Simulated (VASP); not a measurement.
# AlFe (Pm-3m) in VASP: a series of runs

AlFe is run at these levels: PBEsol; tasks: single point, relaxation of cell and atoms.

Everything below comes from runs of VASP 6.6.1. Logs are shortened: lines on timing, memory, paths and dates and some standing lists are left out, and cuts for length are marked.

### Step 1. The cell of the first run

The structure is cubic, space group Pm-3m (No. 221). Conventional cell: a = 2.845 Å, b = 2.845 Å, c = 2.845 Å, α = 90.00°, β = 90.00°, γ = 90.00°. Al (site symmetry m-3m) has 8 Fe at 2.46 Å and 6 Al at 2.85 Å within 3.3 Å. Within 3.3 Å of Fe (site symmetry m-3m) lie 8 Al at 2.46 Å and 6 Fe at 2.85 Å.

### Step 2. Single point, PBEsol, collinear spin, ferromagnetic start

File INCAR:

```
  PREC = Accurate
  ENCUT = 520
  EDIFF = 1E-6
  ISMEAR = 0
  SIGMA = 0.1
  LREAL = False
  LASPH = True
  NELM = 150
  ALGO = Fast
  ISIF = 2
  LWAVE = False
  LCHARG = False
  ISPIN = 2
  MAGMOM = 0 0.79
  LORBIT = 11
  LMAXMIX = 4
  GGA = PS
  NBANDS = 16
```

File KPOINTS:

```
Automatic mesh
0
Gamma
  14 14 14
```

File POSCAR:

```
AlFe
1.0
    2.8450080821      0.0000000000      0.0000000000
    0.0000000000      2.8450080821      0.0000000000
    0.0000000000      0.0000000000      2.8450080821
Al Fe
1 1
Direct
    0.0000000000      0.0000000000      0.0000000000
    0.5000000000      0.5000000000      0.5000000000
```

Potentials or basis: VASP PAW PBE potentials, release 64 (Al, Fe).

Command:

```
$ cat potpaw_PBE.64/Al/POTCAR potpaw_PBE.64/Fe/POTCAR > POTCAR
$ mpirun -np 1 vasp_std > vasp.out
```

OUTCAR:

```text
PREC = Accurate
   ENCUT = 520
   EDIFF = 1E-6
   ISMEAR = 0
   LREAL = False
   LASPH = True
   NELM = 150
   ISIF = 2
   ISPIN = 2
   LORBIT = 11
   GGA = PS

 ion  position               nearest neighbor table
   1  0.000  0.000  0.000-   2 2.46   2 2.46   2 2.46   2 2.46   2 2.46   2 2.46   2 2.46   2 2.46

   2  0.500  0.500  0.500-   1 2.46   1 2.46   1 2.46   1 2.46   1 2.46   1 2.46   1 2.46   1 2.46

  LATTYP: Found a simple cubic cell.
 ALAT       =     2.8450080821

  Lattice vectors:

 A1 = (   2.8450080821,   0.0000000000,   0.0000000000)
 A2 = (   0.0000000000,   2.8450080821,   0.0000000000)
 A3 = (   0.0000000000,   0.0000000000,   2.8450080821)

Analysis of symmetry for initial positions (statically):
=====================================================================
 Subroutine PRICEL returns:
 Original cell was already a primitive cell.

 Routine SETGRP: Setting up the symmetry group for a
 simple cubic supercell.

 Subroutine GETGRP returns: Found 48 space group operations
 (whereof 48 operations were pure point group operations)
 out of a pool of 48 trial point group operations.

The static configuration has the point symmetry O_h .

Analysis of symmetry for dynamics (positions and initial velocities):
=====================================================================
 Subroutine PRICEL returns:
 Original cell was already a primitive cell.

 Routine SETGRP: Setting up the symmetry group for a
 simple cubic supercell.

 Subroutine GETGRP returns: Found 48 space group operations
 (whereof 48 operations were pure point group operations)
 out of a pool of 48 trial point group operations.

The dynamic configuration has the point symmetry O_h .

Analysis of structural, dynamic, and magnetic symmetry:
=====================================================================
 Subroutine PRICEL returns:
 Original cell was already a primitive cell.

 Routine SETGRP: Setting up the symmetry group for a
 simple cubic supercell.

 Subroutine GETGRP returns: Found 48 space group operations
 (whereof 48 operations were pure point group operations)
 out of a pool of 48 trial point group operations.

The overall configuration has the point symmetry O_h .

 Subroutine INISYM returns: Found 48 space group operations
 (whereof 48 operations are pure point group operations),
 and found     1 'primitive' translations

----------------------------------------------------------------------------------------

                                     Primitive cell

  volume of cell :      23.0277

  direct lattice vectors                    reciprocal lattice vectors
     2.845008082  0.000000000  0.000000000     0.351492850  0.000000000  0.000000000
     0.000000000  2.845008082  0.000000000     0.000000000  0.351492850  0.000000000
     0.000000000  0.000000000  2.845008082     0.000000000  0.000000000  0.351492850

  length of vectors
     2.845008082  2.845008082  2.845008082     0.351492850  0.351492850  0.351492850

  position of ions in fractional coordinates (direct lattice)
     0.000000000  0.000000000  0.000000000
     0.500000000  0.500000000  0.500000000

  ion indices of the primitive-cell ions
   primitive index   ion index
                 1           1
                 2           2

----------------------------------------------------------------------------------------

 KPOINTS: Automatic mesh

Automatic generation of k-mesh.
 Grid dimensions read from file:
 generate k-points for:   14   14   14

 Generating k-lattice:

  Cartesian coordinates                     Fractional coordinates (reciprocal lattice)
     0.025106632  0.000000000  0.000000000     0.071428571  0.000000000  0.000000000
     0.000000000  0.025106632  0.000000000     0.000000000  0.071428571  0.000000000
     0.000000000  0.000000000  0.025106632     0.000000000  0.000000000  0.071428571

  Length of vectors
     0.025106632  0.025106632  0.025106632

  Shift w.r.t. Gamma in fractional coordinates (k-lattice)
     0.000000000  0.000000000  0.000000000

 Subroutine IBZKPT returns following result:
 ===========================================

 Found    120 irreducible k-points:

 Following reciprocal coordinates:
            Coordinates               Weight
  0.000000  0.000000  0.000000      1.000000
  0.071429  0.000000  0.000000      6.000000
  0.142857  0.000000  0.000000      6.000000
  0.214286  0.000000  0.000000      6.000000
  0.285714  0.000000  0.000000      6.000000
  0.357143  0.000000  0.000000      6.000000
[... 16 lines left out ...]
  0.285714  0.214286  0.000000     24.000000
  0.357143  0.214286  0.000000     24.000000
 [... further k-points ...]
   k-points           NKPTS =    120   k-points in BZ     NKDIM =    120   number of bands    NBANDS=     16
   number of dos      NEDOS =    301   number of ions     NIONS =      2
   total plane-waves  NPLWV =  13824
   dimension x,y,z NGX =    24 NGY =   24 NGZ =   24
   dimension x,y,z NGXF=    48 NGYF=   48 NGZF=   48
   ions per type =               1   1
   NGX,Y,Z   is equivalent  to a cutoff of  14.02, 14.02, 14.02 a.u.
   NGXF,Y,Z  is equivalent  to a cutoff of  28.05, 28.05, 28.05 a.u.
 SYSTEM =  unknown system
   PREC   = accura    normal or accurate (medium, high low for compatibility)
   ISTART =      0    job   : 0-new  1-cont  2-samecut
   ICHARG =      2    charge: 1-file 2-atom 10-const
   ISPIN  =      2    spin polarized calculation?
   LNONCOLLINEAR =      F non collinear calculations
   LSORBIT =      F    spin-orbit coupling
   LASPH  =      T    aspherical Exc in radial PAW
   ENCUT  =  520.0 eV  38.22 Ry    6.18 a.u.   5.29  5.29  5.29*2*pi/ulx,y,z
   NELM   =    150;   NELMIN=  2; NELMDL= -5     # of ELM steps
   EDIFF  = 0.1E-05   stopping-criterion for ELM
   LREAL  =      F    real-space projection
   EDIFFG = 0.1E-04   stopping-criterion for IOM
   NSW    =      0    number of steps for IOM
   IBRION =     -1    ionic relax: 0-MD 1-quasi-New 2-CG
   NFREE  =      0    steps in history (QN), initial steepest desc. (CG)
   ISIF   =      2    stress and relaxation
   ISYM   =      2    0-nonsym 1-usesym 2-fastsym
   POTIM  = 0.5000    time-step for ionic-motion
   TEBEG  =    0.0;   TEEND  =   0.0 temperature during run
   PSTRESS=    0.0 pullay stress
   NELECT =      11.0000    total number of electrons
   NUPDOWN=      -1.0000    fix difference up-down
   EMIN   =  10.00;   EMAX   =-10.00  energy-range for DOS
   EFERMI =   0.00;   METHOD = LEGACY
   ISMEAR =     0;   SIGMA  =   0.10  broadening in eV -4-tet -1-fermi 0-gaus
   EFERMI_NEDOS =   21; number of points for ismear=-14 and -15
   IALGO  =     68    algorithm
   IMIX   =      4    mixing-type and parameters
     AMIX     =   0.40;   BMIX     =  1.00
     AMIX_MAG =   1.60;   BMIX_MAG =  1.00
  volume/ion in A,a.u.               =      11.51        77.70
  Fermi-wavevector in a.u.,A,eV,Ry     =   1.279741  2.418361 22.282779  1.637738
  Thomas-Fermi vector in A             =   2.412209
   LORBIT       =     11    0 simple, 1 ext, 2 COOP (PROOUT), +10 PAW based schemes
   GGA     = PS    functional components
   LHFCALC =     F    Hartree Fock is set to
   AEXX    =    0.0000 exact exchange contribution
   IVDW    =     0    specifies the selected vdW correction
   LEPSILON=     F    determine dielectric tensor
   LRPA    =     F    only Hartree local field effects (RPA)
 spin polarized calculation
 RMM-DIIS sequential band-by-band and
 Gauss-broadening in eV      SIGMA  =   0.10
  energy-cutoff  :      520.00
  volume of cell :       23.03
 maximum number of plane-waves:       639
 NGX is ok and might be reduce to    24
   NGX = 11   NGY = 11   NGZ = 11

 number of electron      11.0000003 magnetization       0.6556570

 Free energy of the ion-electron system (eV)
  ---------------------------------------------------
  ext. energy  EPLUGINS =         0.00000000
  ---------------------------------------------------
  free energy    TOTEN  =       -13.73587998 eV

  energy without entropy =      -13.72540375  energy(sigma->0) =      -13.73064187

 E-fermi :   8.2046     XC(G=0): -12.4066

 val. band max:        8.2010494847   @ k =   0.5000   0.2857   0.1429
 cond. band min:       8.2143088440   @ k =   0.4286   0.3571   0.3571
 fundamental gap:      0.0132593594
 Fermi energy:         8.2046101394

 spin component 1

 k-point     1 :       0.0000    0.0000    0.0000
  band No.  band energies     occupation
      1      -2.3675      1.00000
      2       5.5873      1.00000
      3       5.5873      1.00000
      4       7.8993      0.99999
      5       7.8993      0.99999
      6       7.8993      0.99999
[... 8 lines left out ...]
     15      30.3749      0.00000
     16      32.2229      0.00000
[... 419 lines left out ...]
 k-point    24 :       0.3571    0.2143    0.0000
  band No.  band energies     occupation
      1       0.7356      1.00000
      2       4.5554      1.00000
      3       6.0997      1.00000
      4       6.8064      1.00000
      5       7.1473      1.00000
      6       7.6229      1.00000
[... 8 lines left out ...]
     15      27.1465      0.00000
     16      30.1439      0.00000

 [... further k-points ...]

 spin component 2

 k-point     1 :       0.0000    0.0000    0.0000
  band No.  band energies     occupation
      1      -2.3447      1.00000
      2       5.9403      1.00000
      3       5.9403      1.00000
      4       8.6571      0.00000
      5       8.6571      0.00000
      6       8.6571      0.00000
[... 8 lines left out ...]
     15      30.4307      0.00000
     16      32.2244      0.00000
[... 419 lines left out ...]
 k-point    24 :       0.3571    0.2143    0.0000
  band No.  band energies     occupation
      1       0.7657      1.00000
      2       4.7265      1.00000
      3       6.4521      1.00000
      4       7.3254      1.00000
      5       7.8278      1.00000
      6       8.3525      0.01825
[... 8 lines left out ...]
     15      27.1984      0.00000
     16      30.1509      0.00000

 [... further k-points ...]
[... 5 lines left out ...]
  --------------------------------------------------------------------------------------
  -------------------------------------------------------------------------------------
  Total        0.0690610      0.0690610      0.0690610      0.0000000      0.0000000     -0.0000000
  in kB        4.8049980      4.8049980      4.8049980      0.0000000      0.0000000     -0.0000000
  external PRESSURE =       4.8049980 kB  Pullay stress =       0.0000000 kB

 VOLUME and BASIS-vectors are now :
 -----------------------------------------------------------------------------
  energy-cutoff  :      520.00
  volume of cell :       23.03
      direct lattice vectors                 reciprocal lattice vectors
     2.845008082  0.000000000  0.000000000     0.351492850  0.000000000  0.000000000
     0.000000000  2.845008082  0.000000000     0.000000000  0.351492850  0.000000000
     0.000000000  0.000000000  2.845008082     0.000000000  0.000000000  0.351492850

 POSITION                                       TOTAL-FORCE (eV/Angst)
 -----------------------------------------------------------------------------------
      0.00000      0.00000      0.00000         0.000000      0.000000      0.000000
      1.42250      1.42250      1.42250         0.000000      0.000000      0.000000
 -----------------------------------------------------------------------------------
    total drift:                                0.000000     -0.000000     -0.000000

  FREE ENERGIE OF THE ION-ELECTRON SYSTEM (eV)
  ---------------------------------------------------
  free  energy   TOTEN  =       -13.7358799806 eV

  energy  without entropy=      -13.7254037532  energy(sigma->0) =      -13.73064187

 total charge

# of ion       s       p       d       tot
------------------------------------------
    1        0.403   0.450   0.000   0.853
    2        0.447   0.528   6.521   7.495
--------------------------------------------------
tot          0.850   0.978   6.521   8.348

 magnetization (x)

# of ion       s       p       d       tot
------------------------------------------
    1       -0.007  -0.014   0.000  -0.021
    2       -0.001   0.007   0.681   0.688
--------------------------------------------------
tot         -0.008  -0.007   0.681   0.667
```

Wall time 56 s (1 thread of AMD EPYC 9R45 (Zen 5), shared host); peak memory 0.17 GiB.

What came out:

| Quantity | Value |
| --- | --- |
| Free energy | -13.7359 eV |
| Pressure | 0.5 GPa |
| Net moment | 0.66 μB per cell |
| Site moments | Al -0.02; Fe +0.69 μB |
| Valence electrons inside the program's atomic spheres | Al 0.85; Fe 7.50 |

Caveat: the PAW data sets were made with another functional, which shifts forces and pressure a little.

(Part 1 of 2 ends here.)
